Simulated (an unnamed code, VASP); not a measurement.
# Li3BrO: VASP beside the unnamed code

One calculation is typed for both programs; each brings its own data sets and cutoff. How far apart do they land?

Calculated with the unnamed code; plane waves, with VASP 6.6.1 beside it; single point at LDA and dielectric response at LDA.

**1. Set-up**

It takes space group Pm-3m (No. 221, cubic). The conventional cell has a = 3.949 Å, b = 3.949 Å, c = 3.949 Å, α = 90.00°, β = 90.00°, γ = 90.00°. Br has 12 Li at 2.79 Å nearest. O has 6 Li at 1.97 Å nearest. Nearest to Li lie 2 O at 1.97 Å and 8 Li at 2.79 Å and 4 Br at 2.79 Å. Farther neighbours and most contacts between anions are not listed.

Coordinates:

```cif
data_structure
_symmetry_space_group_name_H-M 'P 1'
_symmetry_Int_Tables_number 1
_cell_length_a 3.9486
_cell_length_b 3.9486
_cell_length_c 3.9486
_cell_angle_alpha 90.000
_cell_angle_beta 90.000
_cell_angle_gamma 90.000
_cell_volume 61.57
loop_
_atom_site_label
_atom_site_type_symbol
_atom_site_fract_x
_atom_site_fract_y
_atom_site_fract_z
_atom_site_occupancy
Br1 Br 0.50000 0.50000 0.50000 1
O2 O 0.00000 0.00000 0.00000 1
Li3 Li 0.50000 0.00000 0.00000 1
Li4 Li 0.00000 0.00000 0.50000 1
Li5 Li 0.00000 0.50000 0.00000 1
```

**2. The unnamed code: single point, LDA**

The unnamed code runs on its default PAW (the set named soft_2) files.

A single point gives forces, pressure and levels at one fixed geometry, so differences don't come from the geometry; what else differs is listed under the comparison.

input.yaml

```yaml
crystal:
  lattice:
    - [3.948643, 0.0, 0.0]
    - [0.0, 3.948643, 0.0]
    - [0.0, 0.0, 3.948643]
  atoms:
    - { symbol: Br, position: [0.5, 0.5, 0.5] }
    - { symbol: O, position: [0.0, 0.0, 0.0] }
    - { symbol: Li, position: [0.5, 0.0, 0.0] }
    - { symbol: Li, position: [0.0, 0.0, 0.5] }
    - { symbol: Li, position: [0.0, 0.5, 0.0] }
hamiltonian:
  xc: lda
  pseudopotentials: { kind: paw }
kpoints:
  mp_grid: { grid: [4, 4, 4] }
scf:
  occupations: { method: gaussian, width: 0.01 }
  n_extra_bands: 5
output:
  forces: true
  stress: true
  eigenvalues: true
```

The run is started by

```bash
$ dft run input.yaml --threads 2 --pin off --max-ram 4608MiB --backend cpu --events-out ev --progress --plain --runs-dir out
```

Numbers of over 12 decimals in the logs are rounded to 6 here.

What it wrote:

```text
scf.n_extra_bands = 5 over 11 filled bands (N_el = 22.0): the run solves 16 bands
Engine: dft, aarch64-unknown-linux-gnu
Pseudopotentials: kind: paw
Pseudopotential: Br, paw, valence charge 7, recommended cutoff 420 eV (normal), Br.paw
Pseudopotential: O, paw, valence charge 6, recommended cutoff 420 eV (normal), O.paw
Pseudopotential: Li, paw, valence charge 3, recommended cutoff 420 eV (normal), Li.paw
Functional definition: SPW92
  exchange = slater_x
  correlation = pw_c
Crystal: 5 atoms, lattice volume = 61.566 Å³
Basis set: ecut = 420 eV, 1213 PW (Γ)
Bands: 16, of which v1, the nominal top of the filled ones, is band 11 counted from 1 (10 counted from 0)
Symmetry: 48 space group operations
Space group: Pm-3m (ITA 221), of the structure as read, at distance tolerance 3.9e-5 Å
k-points: 10 of 64
Non-local potential: Br, projectors of the file, l = 0: 2, l = 1: 2, l = 2: 2
Non-local potential: O, projectors of the file, l = 0: 2, l = 1: 2, l = 2: 1
Non-local potential: Li, projectors of the file, l = 0: 3, l = 1: 2, l = 2: 1
PAW form: soft (Blöchl's): semilocal exchange-correlation on the pseudo side does not see the compensation charge
PAW frozen core: Br, regenerated for the run's functional, and the local potential with it (the file was generated under x = pbe(κ = 0.804, μ = 0.219515), c = pbe(β = 0.066725))
PAW frozen core: O, regenerated for the run's functional, and the local potential with it (the file was generated under x = pbe(κ = 0.804, μ = 0.219515), c = pbe(β = 0.066725))
PAW one-centre angular grid: Br, 110 points (default); XC on 64 Gauss nodes
PAW one-centre angular grid: O, 110 points (default); XC on 64 Gauss nodes
PAW one-centre angular grid: Li, 110 points (default); XC on 64 Gauss nodes
Initial density: superposition of atomic densities (neutral atoms: chi_scale 0, normalization atom), corrected by the library's trained network
Initial wavefunctions: pseudopotential atomic-orbital guess
Functional: x = slater, c = lda
SCF iter   1: F=—  HF=-3860.443746 eV  |F-HF|=—  |Δ(HF+E_count)|=         —  Δρ=1.11e-2  dr2=6.47e-2  ethr=1.77e-3  ⟨swp⟩=6.1  Hψ=871  notcnv=0
preconditioner: auto → Resta (q_TF=auto, 2.298 Å⁻¹)  ε∞=3.3  [insulator: Δε(μ)=4.046 eV  Ē_g=12.380 eV  σ=0.010 eV  W_gap=1.00  n_scr=18 (ndim 8)  ℏωp=18.9 eV  f_vac=0.000  D(μ)=0.00/eV (n_scr^D=0)  ε∞_Penn≈3.3]
SCF iter   2: F=—  HF=-3860.419403 eV  |F-HF|=—  |Δ(HF+E_count)|=   2.43e-2  Δρ=5.07e-3  dr2=7.65e-3  ethr=2.94e-4  ⟨swp⟩=2.4  Hψ=351  notcnv=0  defer=7
SCF iter   3: F=—  HF=-3860.415772 eV  |F-HF|=—  |Δ(HF+E_count)|=   3.63e-3  Δρ=1.95e-3  dr2=1.91e-3  ethr=3.48e-5  ⟨swp⟩=2.0  Hψ=266  notcnv=0  defer=10
SCF iter   4: F=—  HF=-3860.414992 eV  |F-HF|=—  |Δ(HF+E_count)|=   7.80e-4  Δρ=3.72e-4  dr2=6.50e-5  ethr=8.69e-6  ⟨swp⟩=2.0  Hψ=295  notcnv=0  defer=10
SCF iter   5: F=—  HF=-3860.414988 eV  |F-HF|=—  |Δ(HF+E_count)|=   3.43e-6  Δρ=3.76e-5  dr2=7.24e-7  ethr=2.96e-7  ⟨swp⟩=1.3  Hψ=165  notcnv=0  defer=10
SCF iter   6: F=-3860.414988 eV  HF=-3860.414988 eV  |F-HF|=3.20e-9  |Δ(HF+E_count)|=   1.23e-7  Δρ=8.51e-6  dr2=3.56e-8  ethr=4.55e-10  ⟨swp⟩=9.4  Hψ=832  notcnv=0
SCF 1 converged in 6 iterations: F = -3860.414988 eV  dr2 = 3.56e-8
  greatest PAW one-centre occupation: 1.000 electrons in one spin orbital (limit 2), on the Li atom at site 4 (counted from 0), in its partial waves of l = 0
SCF converged after 6 iterations
Free energy (F): -3860.414988 eV
Harris-Foulkes:  -3860.414988 eV  (|F-HF|=3.20e-9)
Internal energy: -3860.414988 eV  (E = F + TS)
E sigma→0 (E₀):  -3860.414988 eV
Fermi energy:    5.663913 eV
--- Per-component energies (eV) ---
  E_band       = -259.354009
  E_kinetic    = 377.155206
  E_local      = -900.671806  (includes V_loc(G=0)·N_el)
  E_nonlocal   = 23.113590
  E_hartree    = 283.860472
  E_xc         = -368.575029
  E_vxc        = -243.479579  (∫ρ·V_xc dr)
  E_paw        = -2363.273853  (= ΣΔE_a)
  E_vpaw       = -83.191191  (= ΣTr[D̂ρ^β])
  E_aug_tail   = 0.002561  (compensation charges beyond the density's cutoff)
  E_ewald      = -912.329561
  E_core_change = 0.303433  (= ΣΔE_core)
  E_smearing   = -0.000000  (= −TS)
  E_closure    = 0.000000  (closes the sum)
  Σ components = -3860.414988   (vs F -3860.414988, Δ=0.00e0)
--- Forces (eV/Å), atoms counted from 1 ---
  atom   1  Br    -0.00000000    -0.00000000     0.00000000
  atom   2  O     -0.00000000    -0.00000000     0.00000000
  atom   3  Li    -0.00000000    -0.00000000    -0.00000000
  atom   4  Li     0.00000000     0.00000000     0.00000000
  atom   5  Li     0.00000000     0.00000000    -0.00000000
  max |Σ_I F_I| component: 2.03e-30 eV/Å
--- Stress (GPa, compression-positive) ---
       -3.253544      -0.000000       0.000000
        0.000000      -3.253544      -0.000000
        0.000000       0.000000      -3.253544
  P = ⅓ Tr σ = -3.2535 GPa (-32.535 kbar)
--- Band table (eV; the first three rows and the last of 10) ---
  k-point 0: bands = [... 7 lower, 0.5760, 3.1260, 3.1260, 3.1260, 7.9961, 9.6671, 9.6671, 14.9509, ... 1 higher]
  k-point 1: bands = [... 7 lower, 0.8968, 2.6474, 2.8154, 2.8154, 8.8389, 9.3924, 11.4119, 12.5336, ... 1 higher]
  k-point 2: bands = [... 7 lower, 1.4461, 2.2624, 2.2624, 2.4109, 9.1529, 9.5824, 11.7072, 11.7072, ... 1 higher]
  k-point 9: bands = [... 7 lower, -0.1494, 2.6117, 2.6117, 2.6117, 11.5653, 11.5653, 11.5653, 12.7697, ... 1 higher]
```

Elapsed: 0.62 s, on 2 threads of Arm Neoverse V1, shared host; peak memory 0.25 GiB.

The run ends at a pressure of -3.25 GPa.

**3. VASP: single point, LDA**

The same cell, functional (in two slightly different forms), mesh and smearing now go to VASP, with its own data sets and cutoff.

Lines of VASP's logs that name or quote its potential files are left out.

INCAR

```
SYSTEM = Li3BrO
PREC = Accurate
ENCUT = 530
EDIFF = 1E-08
NELM = 100
ISMEAR = 0
SIGMA = 0.01
LREAL = .FALSE.
ALGO = Normal
GGA = CA
NBANDS = 17
LORBIT = 11
LWAVE = .TRUE.
LCHARG = .FALSE.
KPAR = 4
```

POSCAR

```
Li3BrO
1.0
    3.9486430000      0.0000000000      0.0000000000
    0.0000000000      3.9486430000      0.0000000000
    0.0000000000      0.0000000000      3.9486430000
Br O Li
1 1 3
Direct
    0.5000000000      0.5000000000      0.5000000000
    0.0000000000      0.0000000000      0.0000000000
    0.5000000000      0.0000000000      0.0000000000
    0.0000000000      0.0000000000      0.5000000000
    0.0000000000      0.5000000000      0.0000000000
```

KPOINTS

```
Automatic mesh
0
Gamma
4 4 4
0 0 0
```

Potentials, in the order of the species: Br, O and Li_sv (PBE family, release 64).

The run is started by

```bash
$ mpirun -np 4 vasp_std
```

What it wrote:

```text
[banner, memory and clock lines left out]
running    4 mpi-ranks, on    1 nodes
 distrk:  each k-point on    1 cores,    4 groups
 distr:  one band on    1 cores,    1 groups

 POSCAR found type information on POSCAR BrO Li
 POSCAR found :  3 types and       5 ions
|                                                                             |
|               ----> ADVICE to this user running VASP <----                  |
|                                                                             |
|     You enforced a specific xc type in the INCAR file but a different       |
|     [... a line on the potential file left out ...]
|     I HOPE YOU KNOW WHAT YOU ARE DOING!                                     |
|                                                                             |

 LDA part: xc-table for (Slater(with rela. corr.)+CA(PZ))
 , standard interpolation
 POSCAR, INCAR and KPOINTS ok, starting setup
 FFT: planning ... GRIDC
 FFT: planning ... GRID_SOFT
 FFT: planning ... GRID
 WAVECAR not read
 entering main loop
       N       E                     dE             d eps       ncg     rms          rms(c)
DAV:   1     0.128867787673E+03    0.12887E+03   -0.10551E+04   340   0.137E+03
DAV:   2    -0.124486542584E+02   -0.14132E+03   -0.13731E+03   410   0.303E+02
DAV:   3    -0.265756617075E+02   -0.14127E+02   -0.14060E+02   651   0.734E+01
DAV:   4    -0.268347325516E+02   -0.25907E+00   -0.25874E+00   461   0.123E+01
DAV:   5    -0.268437161186E+02   -0.89836E-02   -0.89807E-02   518   0.157E+00    0.938E+00
DAV:   6    -0.232526471248E+02    0.35911E+01   -0.12535E+01   355   0.221E+01    0.395E+00
DAV:   7    -0.231381455630E+02    0.11450E+00   -0.12467E+00   446   0.579E+00    0.293E+00
DAV:   8    -0.230175252991E+02    0.12062E+00   -0.37074E-01   354   0.403E+00    0.709E-01
DAV:   9    -0.230008968606E+02    0.16628E-01   -0.12896E-01   425   0.182E+00    0.301E-01
DAV:  10    -0.230010330649E+02   -0.13620E-03   -0.14058E-02   409   0.674E-01    0.998E-02
DAV:  11    -0.230008876116E+02    0.14545E-03   -0.97453E-04   419   0.213E-01    0.251E-02
DAV:  12    -0.230008932195E+02   -0.56078E-05   -0.14794E-04   474   0.731E-02    0.114E-02
DAV:  13    -0.230008870102E+02    0.62093E-05   -0.48353E-05   415   0.395E-02    0.408E-03
DAV:  14    -0.230008872044E+02   -0.19423E-06   -0.21205E-06   392   0.947E-03    0.163E-03
DAV:  15    -0.230008871327E+02    0.71705E-07   -0.62600E-07   450   0.426E-03    0.671E-04
DAV:  16    -0.230008871347E+02   -0.19436E-08   -0.31083E-08   375   0.109E-03
   1 F= -.23000887E+02 E0= -.23000887E+02  d E =-.115024E-37
 writing wavefunctions
```

From OUTCAR (step 3):

```text
ion  position               nearest neighbor table
   1  0.500  0.500  0.500-
   2  0.000  0.000  0.000-   3 1.97   4 1.97   5 1.97   4 1.97   5 1.97   3 1.97
   3  0.500  0.000  0.000-   2 1.97   2 1.97
   4  0.000  0.000  0.500-   2 1.97   2 1.97
   5  0.000  0.500  0.000-   2 1.97   2 1.97

  LATTYP: Found a simple cubic cell.
 ALAT       =     3.9486430000

 Subroutine GETGRP returns: Found 48 space group operations
 (whereof 48 operations were pure point group operations)

The static configuration has the point symmetry O_h .

 Found     10 irreducible k-points:

   k-points           NKPTS =     10   k-points in BZ     NKDIM =     10   number of bands    NBANDS=     17

   dimension x,y,z NGX =    30 NGY =   30 NGZ =   30
   dimension x,y,z NGXF=    60 NGYF=   60 NGZF=   60

   ENCUT  =  530.0 eV  38.95 Ry    6.24 a.u.   7.41  7.41  7.41*2*pi/ulx,y,z

   NELECT =      22.0000    total number of electrons

 k-points in reciprocal lattice and weights: Automatic mesh
   0.00000000  0.00000000  0.00000000       0.016
   0.25000000  0.00000000  0.00000000       0.094
   0.50000000  0.00000000  0.00000000       0.047
   0.25000000  0.25000000  0.00000000       0.188
   0.50000000  0.25000000  0.00000000       0.188
   0.50000000  0.50000000  0.00000000       0.047
   0.25000000  0.25000000  0.25000000       0.125
   0.50000000  0.25000000  0.25000000       0.188
   0.50000000  0.50000000  0.25000000       0.094
   0.50000000  0.50000000  0.50000000       0.016

 average (electrostatic) potential at core
       1 -63.1695       2 -70.0286       3 -59.9518       4 -59.9518       5 -59.9518

 E-fermi :   1.8400

 k-point     1 :       0.0000    0.0000    0.0000
  band No.  band energies     occupation
    ...
      7      -1.2199      2.00000
      8      -1.2199      2.00000
      9       1.3350      2.00000
     10       1.3350      2.00000
     11       1.3350      2.00000
     12       6.2354      0.00000
     13       7.8643      0.00000
     14       7.8643      0.00000
     15      13.1376      0.00000
     16      13.1376      0.00000
    ...

 k-point     2 :       0.2500    0.0000    0.0000
  band No.  band energies     occupation
    ...
      7      -0.8984      2.00000
      8      -0.8984      2.00000
      9       0.8580      2.00000
     10       1.0232      2.00000
     11       1.0232      2.00000
     12       7.0664      0.00000
     13       7.5829      0.00000
     14       9.6185      0.00000
     15      10.7122      0.00000
     16      10.7122      0.00000
    ...

 k-point     3 :       0.5000    0.0000    0.0000
  band No.  band energies     occupation
    ...
      7      -0.3469      2.00000
      8      -0.3469      2.00000
      9       0.4678      2.00000
     10       0.4678      2.00000
     11       0.6226      2.00000
     12       7.3387      0.00000
     13       7.7984      0.00000
     14       9.8888      0.00000
     15       9.8888      0.00000
     16      11.2916      0.00000
    ...

  Total       -1.1841120     -1.1841120     -1.1841120     -0.0000000     -0.0000000      0.0000000
  in kB      -30.8148292    -30.8148292    -30.8148292     -0.0000000     -0.0000000      0.0000000
  external PRESSURE =     -30.8148292 kB  Pullay stress =       0.0000000 kB

  energy-cutoff  :      530.00
  volume of cell :       61.57
      direct lattice vectors                 reciprocal lattice vectors
     3.948643000  0.000000000  0.000000000     0.253251560  0.000000000  0.000000000
     0.000000000  3.948643000  0.000000000     0.000000000  0.253251560  0.000000000
     0.000000000  0.000000000  3.948643000     0.000000000  0.000000000  0.253251560

 POSITION                                       TOTAL-FORCE (eV/Angst)
 -----------------------------------------------------------------------------------
      1.97432      1.97432      1.97432         0.000000      0.000000      0.000000
      0.00000      0.00000      0.00000         0.000000      0.000000      0.000000
      1.97432      0.00000      0.00000         0.000000      0.000000      0.000000
      0.00000      0.00000      1.97432         0.000000      0.000000      0.000000
      0.00000      1.97432      0.00000         0.000000      0.000000      0.000000
 -----------------------------------------------------------------------------------
    total drift:                                0.000000     -0.000000      0.000000

  FREE ENERGIE OF THE ION-ELECTRON SYSTEM (eV)
  ---------------------------------------------------
  free  energy   TOTEN  =       -23.0008871347 eV

  energy  without entropy=      -23.0008871347  energy(sigma->0) =      -23.00088713

 total charge
# of ion       s       p       d       tot
------------------------------------------
    1        1.597   3.283   0.011   4.891
    2        1.526   3.449   0.000   4.975
    3        2.025   0.078   0.000   2.103
    4        2.025   0.078   0.000   2.103
    5        2.025   0.078   0.000   2.103
--------------------------------------------------
tot          9.198   6.965   0.011  16.174

[... 3 further parts left out ...]
```

The gap is read on the k-mesh alone, so it is an upper bound where the band edges lie off the mesh. The PAW data sets were made with PBE, though LDA sets exist; this is a small mismatch.

**4. Differences**

Known differences besides the PAW data sets themselves: the two LDA forms differ slightly; the cutoff is 420 eV in the unnamed code and 530 eV in VASP; the unnamed code makes its cores anew for this functional, VASP keeps those of its PBE data sets. Total energies have different zeros and are not compared.

The two programs side by side:

```
              quantity  unnamed  VASP  difference
        pressure (GPa)   -3.25  -3.08       -0.17
gap on the k mesh (eV)   4.246  4.235      +0.011
```

The unnamed code's pressure holds a Pulay correction of 0.29 GPa; VASP's holds none.

(Part 1 of 2 ends here.)

[Lines on the potential files, build, host, timing and source positions are cut from VASP's logs without a mark.]

[Logs are printed without paths, hosts, clocks, repeated set-up lines and the standing remarks that a program may print on its own settings, such as how far it seeks lower states.]

[Hosts, paths, dates, database ids (printed as entryN), source tags and the programs' standing remarks are cut or masked in the printed files.]
